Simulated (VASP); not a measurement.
# AgCl (Fm-3m) in VASP: single point with PBE0

Aim: the single point of AgCl with PBE0.

Everything below comes from runs of VASP 6.6.1. Logs are shortened: lines on timing, memory, paths and dates and some standing lists are left out, and cuts for length are marked.

**1. The cell of the first run**

Symmetry: Fm-3m, No. 225, cubic system. The conventional cell has a = 5.597 Å, b = 5.597 Å, c = 5.597 Å, α = 90.00°, β = 90.00°, γ = 90.00°. Within 3.7 Å of Ag (site symmetry m-3m) lie 6 Cl at 2.80 Å. Cl (site symmetry m-3m) has 6 Ag at 2.80 Å within 3.7 Å.

**2. Single point, PBE0**

POSCAR reads:

```
AgCl
1.0
    0.0000000000      2.7985000000      2.7985000000
    2.7985000000      0.0000000000      2.7985000000
    2.7985000000      2.7985000000      0.0000000000
Ag Cl
1 1
Direct
    0.0000000000      0.0000000000      0.0000000000
    0.5000000000      0.5000000000      0.5000000000
```

INCAR.step1 reads:

```
PREC = Accurate ; ENCUT = 520
EDIFF = 1E-5 ; ISMEAR = 0
SIGMA = 0.01 ; LREAL = False
LASPH = True ; NELM = 60
ALGO = Normal ; ISIF = 2
LWAVE = True ; LCHARG = False
NBANDS = 16 ; GGA = PE
LUSENCCL = False
```

INCAR.step2 reads:

```
PREC = Accurate ; ENCUT = 520
EDIFF = 1E-6 ; ISMEAR = 0
SIGMA = 0.01 ; LREAL = False
LASPH = True ; NELM = 60
ALGO = Normal ; ISIF = 2
LWAVE = False ; LCHARG = False
GGA = PE ; LHFCALC = True
AEXX = 0.25 ; PRECFOCK = Normal
NBANDS = 16 ; ISTART = 1
LUSENCCL = False
```

KPOINTS reads:

```
regular mesh
0
Gamma
  4 4 4
```

Potentials or basis: VASP PAW PBE potentials, release 64 (Ag, Cl).

Run with:

```console
> cat potpaw_PBE.64/Ag/POTCAR potpaw_PBE.64/Cl/POTCAR > POTCAR
> cp INCAR.step1 INCAR
> mpirun -np 1 vasp_std > vasp.out
> cp INCAR.step2 INCAR
> mpirun -np 1 vasp_std > vasp.out
```

OUTCAR:

```text
PREC = Accurate
   ENCUT = 520
   EDIFF = 1E-6
   ISMEAR = 0
   LREAL = False
   LASPH = True
   NELM = 60
   ISIF = 2
   GGA = PE
   LHFCALC = True
   AEXX = 0.25
   PRECFOCK = Normal
   ISTART = 1

 ion  position               nearest neighbor table
   1  0.000  0.000  0.000-   2 2.80   2 2.80   2 2.80   2 2.80   2 2.80   2 2.80
   2  0.500  0.500  0.500-   1 2.80   1 2.80   1 2.80   1 2.80   1 2.80   1 2.80

  LATTYP: Found a face centered cubic cell.
 ALAT       =     5.5970000000

  Lattice vectors:

 A1 = (   0.0000000000,   2.7985000000,   2.7985000000)
 A2 = (   2.7985000000,   0.0000000000,   2.7985000000)
 A3 = (   2.7985000000,   2.7985000000,   0.0000000000)

Analysis of symmetry for initial positions (statically):
=====================================================================
 Subroutine PRICEL returns:
 Original cell was already a primitive cell.

 Routine SETGRP: Setting up the symmetry group for a
 face centered cubic supercell.

 Subroutine GETGRP returns: Found 48 space group operations
 (whereof 48 operations were pure point group operations)
 out of a pool of 48 trial point group operations.

The static configuration has the point symmetry O_h .

Analysis of symmetry for dynamics (positions and initial velocities):
=====================================================================
 Subroutine PRICEL returns:
 Original cell was already a primitive cell.

 Routine SETGRP: Setting up the symmetry group for a
 face centered cubic supercell.

 Subroutine GETGRP returns: Found 48 space group operations
 (whereof 48 operations were pure point group operations)
 out of a pool of 48 trial point group operations.

The dynamic configuration has the point symmetry O_h .

 Subroutine INISYM returns: Found 48 space group operations
 (whereof 48 operations are pure point group operations),
 and found     1 'primitive' translations

----------------------------------------------------------------------------------------

                                     Primitive cell

  volume of cell :      43.8335

  direct lattice vectors                    reciprocal lattice vectors
     0.000000000  2.798500000  2.798500000    -0.178667143  0.178667143  0.178667143
     2.798500000  0.000000000  2.798500000     0.178667143 -0.178667143  0.178667143
     2.798500000  2.798500000  0.000000000     0.178667143  0.178667143 -0.178667143
[... 73 lines left out ...]
   ISIF   =      2    stress and relaxation
   ISYM   =      3    0-nonsym 1-usesym 2-fastsym
   POTIM  = 0.5000    time-step for ionic-motion
   TEBEG  =    0.0;   TEEND  =   0.0 temperature during run
   PSTRESS=    0.0 pullay stress
   NELECT =      18.0000    total number of electrons
   NUPDOWN=      -1.0000    fix difference up-down
   EMIN   =  10.00;   EMAX   =-10.00  energy-range for DOS
   EFERMI =   0.00;   METHOD = LEGACY
   ISMEAR =     0;   SIGMA  =   0.01  broadening in eV -4-tet -1-fermi 0-gaus
   EFERMI_NEDOS =   21; number of points for ismear=-14 and -15
   IALGO  =     38    algorithm
   IMIX   =      1    mixing-type and parameters
     AMIX     =   0.40;   BMIX     =  1.00
     AMIX_MAG =   1.60;   BMIX_MAG =  1.00
  volume/ion in A,a.u.               =      21.92       147.90
  Fermi-wavevector in a.u.,A,eV,Ry     =   1.216831  2.299478 20.145851  1.480678
  Thomas-Fermi vector in A             =   2.352172
   LORBIT       =      0    0 simple, 1 ext, 2 COOP (PROOUT), +10 PAW based schemes
   GGA     = PE    functional components
   LHFCALC =     T    Hartree Fock is set to
   PRECFOCK=normal    Normal, Fast or Accurate (Low or Medium for compatibility)
   ENCUT4O =  -1.0   cutoff for four orbital integrals eV
   NKREDX  =     1    reduce k-point grid by
   NKREDY  =     1    reduce k-point grid by
   NKREDZ  =     1    reduce k-point grid by
   AEXX    =    0.2500 exact exchange contribution
   HFSCREEN=    0.0000 screening length (either q_TF or 0.3 A-1)
   HFSCREENC=   0.0000 screening length for correlation (either q_TF or 0.3 A-1)
   ENCUTFOCK=  -1.0 apply spherical cutoff to Coloumb kernel
   IVDW    =     0    specifies the selected vdW correction
   LEPSILON=     F    determine dielectric tensor
   LRPA    =     F    only Hartree local field effects (RPA)
 non-spin polarized calculation
 Gauss-broadening in eV      SIGMA  =   0.01
  energy-cutoff  :      520.00
  volume of cell :       43.83
 maximum number of plane-waves:      1243
 NGX is ok and might be reduce to    30
  NGX = 24; NGY = 24; NGZ = 24

 number of electron      17.9999998 magnetization

 Free energy of the ion-electron system (eV)
  ---------------------------------------------------
  ext. energy  EPLUGINS =         0.00000000
  ---------------------------------------------------
  free energy    TOTEN  =        -7.22332842 eV

  energy without entropy =       -7.22332842  energy(sigma->0) =       -7.22332842

 E-fermi :   2.1304     XC(G=0):  -7.7215

 val. band max:        2.0446027148   @ k =   0.5000   0.0000   0.0000
 cond. band min:       5.1880431335   @ k =   0.0000   0.0000   0.0000
 fundamental gap:      3.1434404188
 Fermi energy:         2.1303743888

 k-point     1 :       0.0000    0.0000    0.0000
  band No.  band energies     occupation
      1     -14.0688      2.00000
      2      -0.7170      2.00000
      3      -0.7170      2.00000
      4      -0.7170      2.00000
      5      -0.7152      2.00000
      6      -0.7152      2.00000
[... 129 lines left out ...]
      3      -1.8906      2.00000
      4      -1.8906      2.00000
      5      -0.2924      2.00000
      6      -0.2604      2.00000
[... 8 lines left out ...]
     15      18.1043      0.00000
     16      19.8687      0.00000

------------------------ aborting loop because EDIFF is reached ----------------------------------------

  FORCE on cell =-STRESS in cart. coord.  units (eV):
  Direction    XX          YY          ZZ          XY          YZ          ZX
  --------------------------------------------------------------------------------------
  -------------------------------------------------------------------------------------
  Total       -0.0643831     -0.0643831     -0.0643831     -0.0000000     -0.0000000     -0.0000000
  in kB       -2.3532971     -2.3532971     -2.3532971     -0.0000000     -0.0000000     -0.0000000
  external PRESSURE =      -2.3532971 kB  Pullay stress =       0.0000000 kB

 VOLUME and BASIS-vectors are now :
 -----------------------------------------------------------------------------
  energy-cutoff  :      520.00
  volume of cell :       43.83
      direct lattice vectors                 reciprocal lattice vectors
     0.000000000  2.798500000  2.798500000    -0.178667143  0.178667143  0.178667143
     2.798500000  0.000000000  2.798500000     0.178667143 -0.178667143  0.178667143
     2.798500000  2.798500000  0.000000000     0.178667143  0.178667143 -0.178667143

 POSITION                                       TOTAL-FORCE (eV/Angst)
 -----------------------------------------------------------------------------------
      0.00000      0.00000      0.00000         0.000000     -0.000000      0.000000
      2.79850      2.79850      2.79850         0.000000      0.000000     -0.000000
 -----------------------------------------------------------------------------------
    total drift:                                0.000000      0.000000      0.000000

  FREE ENERGIE OF THE ION-ELECTRON SYSTEM (eV)
  ---------------------------------------------------
  free  energy   TOTEN  =        -7.2233284175 eV

  energy  without entropy=       -7.2233284175  energy(sigma->0) =       -7.22332842
```

OSZICAR.step1:

```text
N       E                     dE             d eps       ncg     rms          rms(c)
DAV:   1     0.987209439464E+02    0.98721E+02   -0.88064E+03   264   0.101E+03
DAV:   2    -0.189212760674E+01   -0.10061E+03   -0.93809E+02   312   0.222E+02
DAV:   3    -0.555307413160E+01   -0.36609E+01   -0.36530E+01   320   0.441E+01
DAV:   4    -0.558141521270E+01   -0.28341E-01   -0.28340E-01   328   0.404E+00
DAV:   5    -0.558179486203E+01   -0.37965E-03   -0.37965E-03   328   0.465E-01    0.564E+00
DAV:   6    -0.539466242043E+01    0.18713E+00   -0.25930E-01   304   0.633E+00    0.371E+00
DAV:   7    -0.539019948723E+01    0.44629E-02   -0.95306E-02   288   0.205E+00    0.188E+00
DAV:   8    -0.538956212820E+01    0.63736E-03   -0.49943E-03   296   0.711E-01    0.316E-01
DAV:   9    -0.538964418763E+01   -0.82059E-04   -0.53008E-04   328   0.291E-01    0.419E-02
DAV:  10    -0.538971805881E+01   -0.73871E-04   -0.11163E-04   304   0.918E-02    0.307E-02
DAV:  11    -0.538972312335E+01   -0.50645E-05   -0.55932E-06   256   0.168E-02
   1 F= -.53897231E+01 E0= -.53897231E+01  d E =-.109300E-15
```

It took 7.3 min on 1 × NVIDIA H100 80GB with 1 thread of AMD EPYC 7R13 (Zen 3), shared host; peak memory 1.2 GiB.

What came out:

```yaml
Free_energy: -7.2233 eV
Pressure: -0.2 GPa
Band_gap_on_the_k_mesh: 3.14 eV (least direct gap 5.26 eV)
```

Levels at points of the mesh, in eV from the valence-band top:
```
           k point  band 6  band 7  band 8  band 9  band 10  band 11  band 12  band 13
(0.00, 0.00, 0.00)   -2.76   -2.12   -2.12   -2.12     3.14    13.23    13.23    13.23
(0.50, 0.00, 0.00)   -2.42   -2.00    0.00    0.00     6.44     9.09    10.10    10.10
(0.50, 0.50, 0.00)   -2.58   -2.31   -2.31   -2.25     4.82    10.19    11.00    14.05
```

Caveat: the k points lie up to 0.49 Å⁻¹ apart; the PAW data sets were made with another functional, which shifts forces and pressure a little.
